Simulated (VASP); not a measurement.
# LaSi3Rh (I4mm) in VASP: single point with BLYP

Aim: the single point of LaSi3Rh with BLYP.

Program: VASP 6.6.1. These are calculated values, not measurements. Logs are shortened: lines on timing, memory, paths and dates and some standing lists are left out, and cuts for length are marked.

**1. The cell of the first run**

The structure is tetragonal, space group I4mm (No. 107). The conventional cell has a = 4.377 Å, b = 4.377 Å, c = 10.037 Å, α = 90.00°, β = 90.00°, γ = 90.00°. Within 4.2 Å of La (site symmetry 4mm) lie 13 Si at 3.21 to 4.16 Å and 5 Rh at 3.44 to 3.48 Å. Si (site symmetry 4mm) has 1 Rh at 2.44 Å and 4 Si at 2.67 Å and 4 La at 3.21 Å within 3.3 Å. Within 3.5 Å of Si (site symmetry 2mm) lie 2 Rh at 2.43 Å and 6 Si at 2.67 to 3.10 Å and 4 La at 3.23 to 3.43 Å. Rh (site symmetry 4mm) has 5 Si at 2.43 to 2.44 Å within 3.2 Å.

**2. Single point, BLYP**

The input, INCAR:

```
SYSTEM = LaSi3Rh
PREC     = Accurate       ! precision mode
ENCUT    = 520            ! plane-wave cutoff, eV
EDIFF    = 1E-6           ! SCF threshold, eV
ISMEAR   = 1              ! smearing method
SIGMA    = 0.25           ! smearing width, eV
LREAL    = .False.        ! projectors in reciprocal space
LASPH    = .True.         ! aspherical terms in the spheres
NELM     = 80             ! most SCF steps
ALGO     = Normal         ! electronic algorithm
ISIF     = 2              ! what is computed and relaxed
LWAVE    = .False.        ! write WAVECAR
LCHARG   = .True.         ! write CHGCAR
GGA      = B5             ! functional
ALDAX    = 1.0          
AGGAX    = 1.0          
AGGAC    = 1.0          
ALDAC    = 0.0          
LELF     = .True.         ! ELF
LVHAR    = .True.       
NBANDS   = 27             ! bands
```

The input, KPOINTS:

```
regular mesh
0
Gamma
  14 14 14
  0 0 0
```

The input, POSCAR:

```
LaSi3Rh
1.0
   -2.1886317661      2.1886317661      5.0185143651
    2.1886317661     -2.1886317661      5.0185143651
    2.1886317661      2.1886317661     -5.0185143651
La Si Rh
1 3 1
Direct
    0.9983936723      0.9983936723      0.0000000000
    0.4128748274      0.4128748274      0.0000000000
    0.2613684790      0.7613684790      0.5000000000
    0.7613684790      0.2613684790      0.5000000000
    0.6559935323      0.6559935323      0.0000000000
```

Potentials or basis: VASP PAW PBE potentials, release 64 (La, Si, Rh_pv).

On the command line:

```
$ cat potpaw_PBE.64/La/POTCAR potpaw_PBE.64/Si/POTCAR potpaw_PBE.64/Rh_pv/POTCAR > POTCAR
$ mpirun -np 1 vasp_std > vasp.out
```

OUTCAR:

```text
SYSTEM = LaSi3Rh
   PREC = Accurate
   ENCUT = 520
   EDIFF = 1E-6
   ISMEAR = 1
   LREAL = .False.
   LASPH = .True.
   NELM = 80
   ISIF = 2
   GGA = B5

 ion  position               nearest neighbor table
   1  0.998  0.998  0.000-   2 3.21   2 3.21   2 3.21   2 3.21   4 3.23   4 3.23   3 3.23   3 3.23
                             5 3.44   5 3.48   5 3.48   5 3.48   5 3.48
   2  0.413  0.413  0.000-   5 2.44   3 2.67   4 2.67   4 2.67   3 2.67   1 3.21   1 3.21   1 3.21
                             1 3.21
   3  0.261  0.761  0.500-   5 2.43   5 2.43   2 2.67   2 2.67   4 3.10   4 3.10   4 3.10   4 3.10
                             1 3.23   1 3.23
   4  0.761  0.261  0.500-   5 2.43   5 2.43   2 2.67   2 2.67   3 3.10   3 3.10   3 3.10   3 3.10
                             1 3.23   1 3.23
   5  0.656  0.656  0.000-   3 2.43   4 2.43   3 2.43   4 2.43   2 2.44   1 3.44   1 3.48   1 3.48
                             1 3.48   1 3.48

  LATTYP: Found a body centered tetragonal cell.
 ALAT       =     4.3772635322
 C/A-ratio  =     2.2929916502

  Lattice vectors:

 A1 = (  -2.1886317661,   2.1886317661,   5.0185143651)
 A2 = (   2.1886317661,  -2.1886317661,   5.0185143651)
 A3 = (   2.1886317661,   2.1886317661,  -5.0185143651)

Analysis of symmetry for initial positions (statically):
=====================================================================
 Subroutine PRICEL returns:
 Original cell was already a primitive cell.

 Routine SETGRP: Setting up the symmetry group for a
 body centered tetragonal supercell.

 Subroutine GETGRP returns: Found  8 space group operations
 (whereof  8 operations were pure point group operations)
 out of a pool of 16 trial point group operations.

The static configuration has the point symmetry C_4v.

Analysis of symmetry for dynamics (positions and initial velocities):
=====================================================================
 Subroutine PRICEL returns:
 Original cell was already a primitive cell.

 Routine SETGRP: Setting up the symmetry group for a
 body centered tetragonal supercell.

 Subroutine GETGRP returns: Found  8 space group operations
 (whereof  8 operations were pure point group operations)
 out of a pool of 16 trial point group operations.

The dynamic configuration has the point symmetry C_4v.

 Subroutine INISYM returns: Found  8 space group operations
 (whereof  8 operations are pure point group operations),
 and found     1 'primitive' translations

[... 104 lines left out ...]
   IBRION =     -1    ionic relax: 0-MD 1-quasi-New 2-CG
   NFREE  =      0    steps in history (QN), initial steepest desc. (CG)
   ISIF   =      2    stress and relaxation
   ISYM   =      2    0-nonsym 1-usesym 2-fastsym
   POTIM  = 0.5000    time-step for ionic-motion
   TEBEG  =    0.0;   TEEND  =   0.0 temperature during run
   PSTRESS=    0.0 pullay stress
   NELECT =      38.0000    total number of electrons
   NUPDOWN=      -1.0000    fix difference up-down
   EMIN   =  10.00;   EMAX   =-10.00  energy-range for DOS
   EFERMI =   0.00;   METHOD = LEGACY
   ISMEAR =     1;   SIGMA  =   0.25  broadening in eV -4-tet -1-fermi 0-gaus
   EFERMI_NEDOS =   21; number of points for ismear=-14 and -15
   IALGO  =     38    algorithm
   IMIX   =      4    mixing-type and parameters
     AMIX     =   0.40;   BMIX     =  1.00
     AMIX_MAG =   1.60;   BMIX_MAG =  1.00
  volume/ion in A,a.u.               =      19.23       129.78
  Fermi-wavevector in a.u.,A,eV,Ry     =   1.201367  2.270255 19.637066  1.443284
  Thomas-Fermi vector in A             =   2.337178
   LORBIT       =      0    0 simple, 1 ext, 2 COOP (PROOUT), +10 PAW based schemes
   GGA     = B5    functional components
   LHFCALC =     F    Hartree Fock is set to
   AEXX    =    0.0000 exact exchange contribution
   IVDW    =     0    specifies the selected vdW correction
   LEPSILON=     F    determine dielectric tensor
   LRPA    =     F    only Hartree local field effects (RPA)
 non-spin polarized calculation
 Methfessel and Paxton  Order N= 1 SIGMA  =   0.25
  energy-cutoff  :      520.00
  volume of cell :       96.16
 maximum number of plane-waves:      2618
 NGX is ok and might be reduce to    48
   NGX = 21   NGY = 21   NGZ = 21

 number of electron      38.0000002 magnetization

 Free energy of the ion-electron system (eV)
  ---------------------------------------------------
  ext. energy  EPLUGINS =         0.00000000
  ---------------------------------------------------
  free energy    TOTEN  =       -27.59660213 eV

  energy without entropy =      -27.59502340  energy(sigma->0) =      -27.59607589

 E-fermi :   9.4854     XC(G=0): -10.2299

 val. band max:        9.4828113850   @ k =  -0.0714  -0.2857   0.0714
 cond. band min:       9.4853706328   @ k =  -0.4286  -0.4286   0.3571
 fundamental gap:      0.0025592478
 Fermi energy:         9.4853635332

 k-point     1 :       0.0000    0.0000    0.0000
  band No.  band energies     occupation
      1     -36.8799      2.00000
      2     -36.8799      2.00000
      3     -36.8478      2.00000
      4     -23.2127      2.00000
      5      -7.0480      2.00000
      6      -6.8641      2.00000
[... 709 lines left out ...]
     26      11.5039     -0.00000
     27      11.6081     -0.00000

 [... further k-points ...]

------------------------ aborting loop because EDIFF is reached ----------------------------------------

  FORCE on cell =-STRESS in cart. coord.  units (eV):
  Direction    XX          YY          ZZ          XY          YZ          ZX
  --------------------------------------------------------------------------------------
  -------------------------------------------------------------------------------------
  Total        0.1367256      0.1367256      0.1248686      0.0000000      0.0000000      0.0000000
  in kB        2.2781373      2.2781373      2.0805738      0.0000000      0.0000000      0.0000000
  external PRESSURE =       2.2122828 kB  Pullay stress =       0.0000000 kB

 VOLUME and BASIS-vectors are now :
 -----------------------------------------------------------------------------
  energy-cutoff  :      520.00
  volume of cell :       96.16
      direct lattice vectors                 reciprocal lattice vectors
    -2.188631766  2.188631766  5.018514365     0.000000000  0.228453232  0.099631079
     2.188631766 -2.188631766  5.018514365     0.228453232  0.000000000  0.099631079
     2.188631766  2.188631766 -5.018514365     0.228453232  0.228453232  0.000000000

 POSITION                                       TOTAL-FORCE (eV/Angst)
 -----------------------------------------------------------------------------------
      0.00000      0.00000     10.02091        -0.000000     -0.000000      0.001000
      0.00000      0.00000      4.14404        -0.000000     -0.000000     -0.009895
      2.18863      0.00000      2.62336        -0.000000     -0.000000      0.018213
      0.00000      2.18863      2.62336         0.000000      0.000000      0.018213
      0.00000      0.00000      6.58423         0.000000      0.000000     -0.027531
 -----------------------------------------------------------------------------------
    total drift:                               -0.000000     -0.000000      0.002260

  FREE ENERGIE OF THE ION-ELECTRON SYSTEM (eV)
  ---------------------------------------------------
  free  energy   TOTEN  =       -27.5966021314 eV

  energy  without entropy=      -27.5950234005  energy(sigma->0) =      -27.59607589
```

Wall time 25 min (1 thread of Intel Xeon Platinum 8259CL at 2.50GHz (Skylake/Cascade Lake), shared host); peak memory 0.87 GiB.

What came out:

```yaml
Free_energy: -27.5966 eV
Pressure: 0.2 GPa
Largest_force: 0.028 eV/Å
Band_gap_on_the_k_mesh: zero (bands 19 and 20 overlap by 1.72 eV)
```

Forces on the atoms (eV/Å):
```
La   0.000  0.000  0.001
Si   0.000  0.000 -0.010
Si   0.000  0.000  0.018
Si   0.000  0.000  0.018
Rh   0.000  0.000 -0.028
```

Caveat: the PAW data sets were made with another functional, which shifts forces and pressure a little; spin-orbit coupling is left out, which moves the levels of the heavy elements.
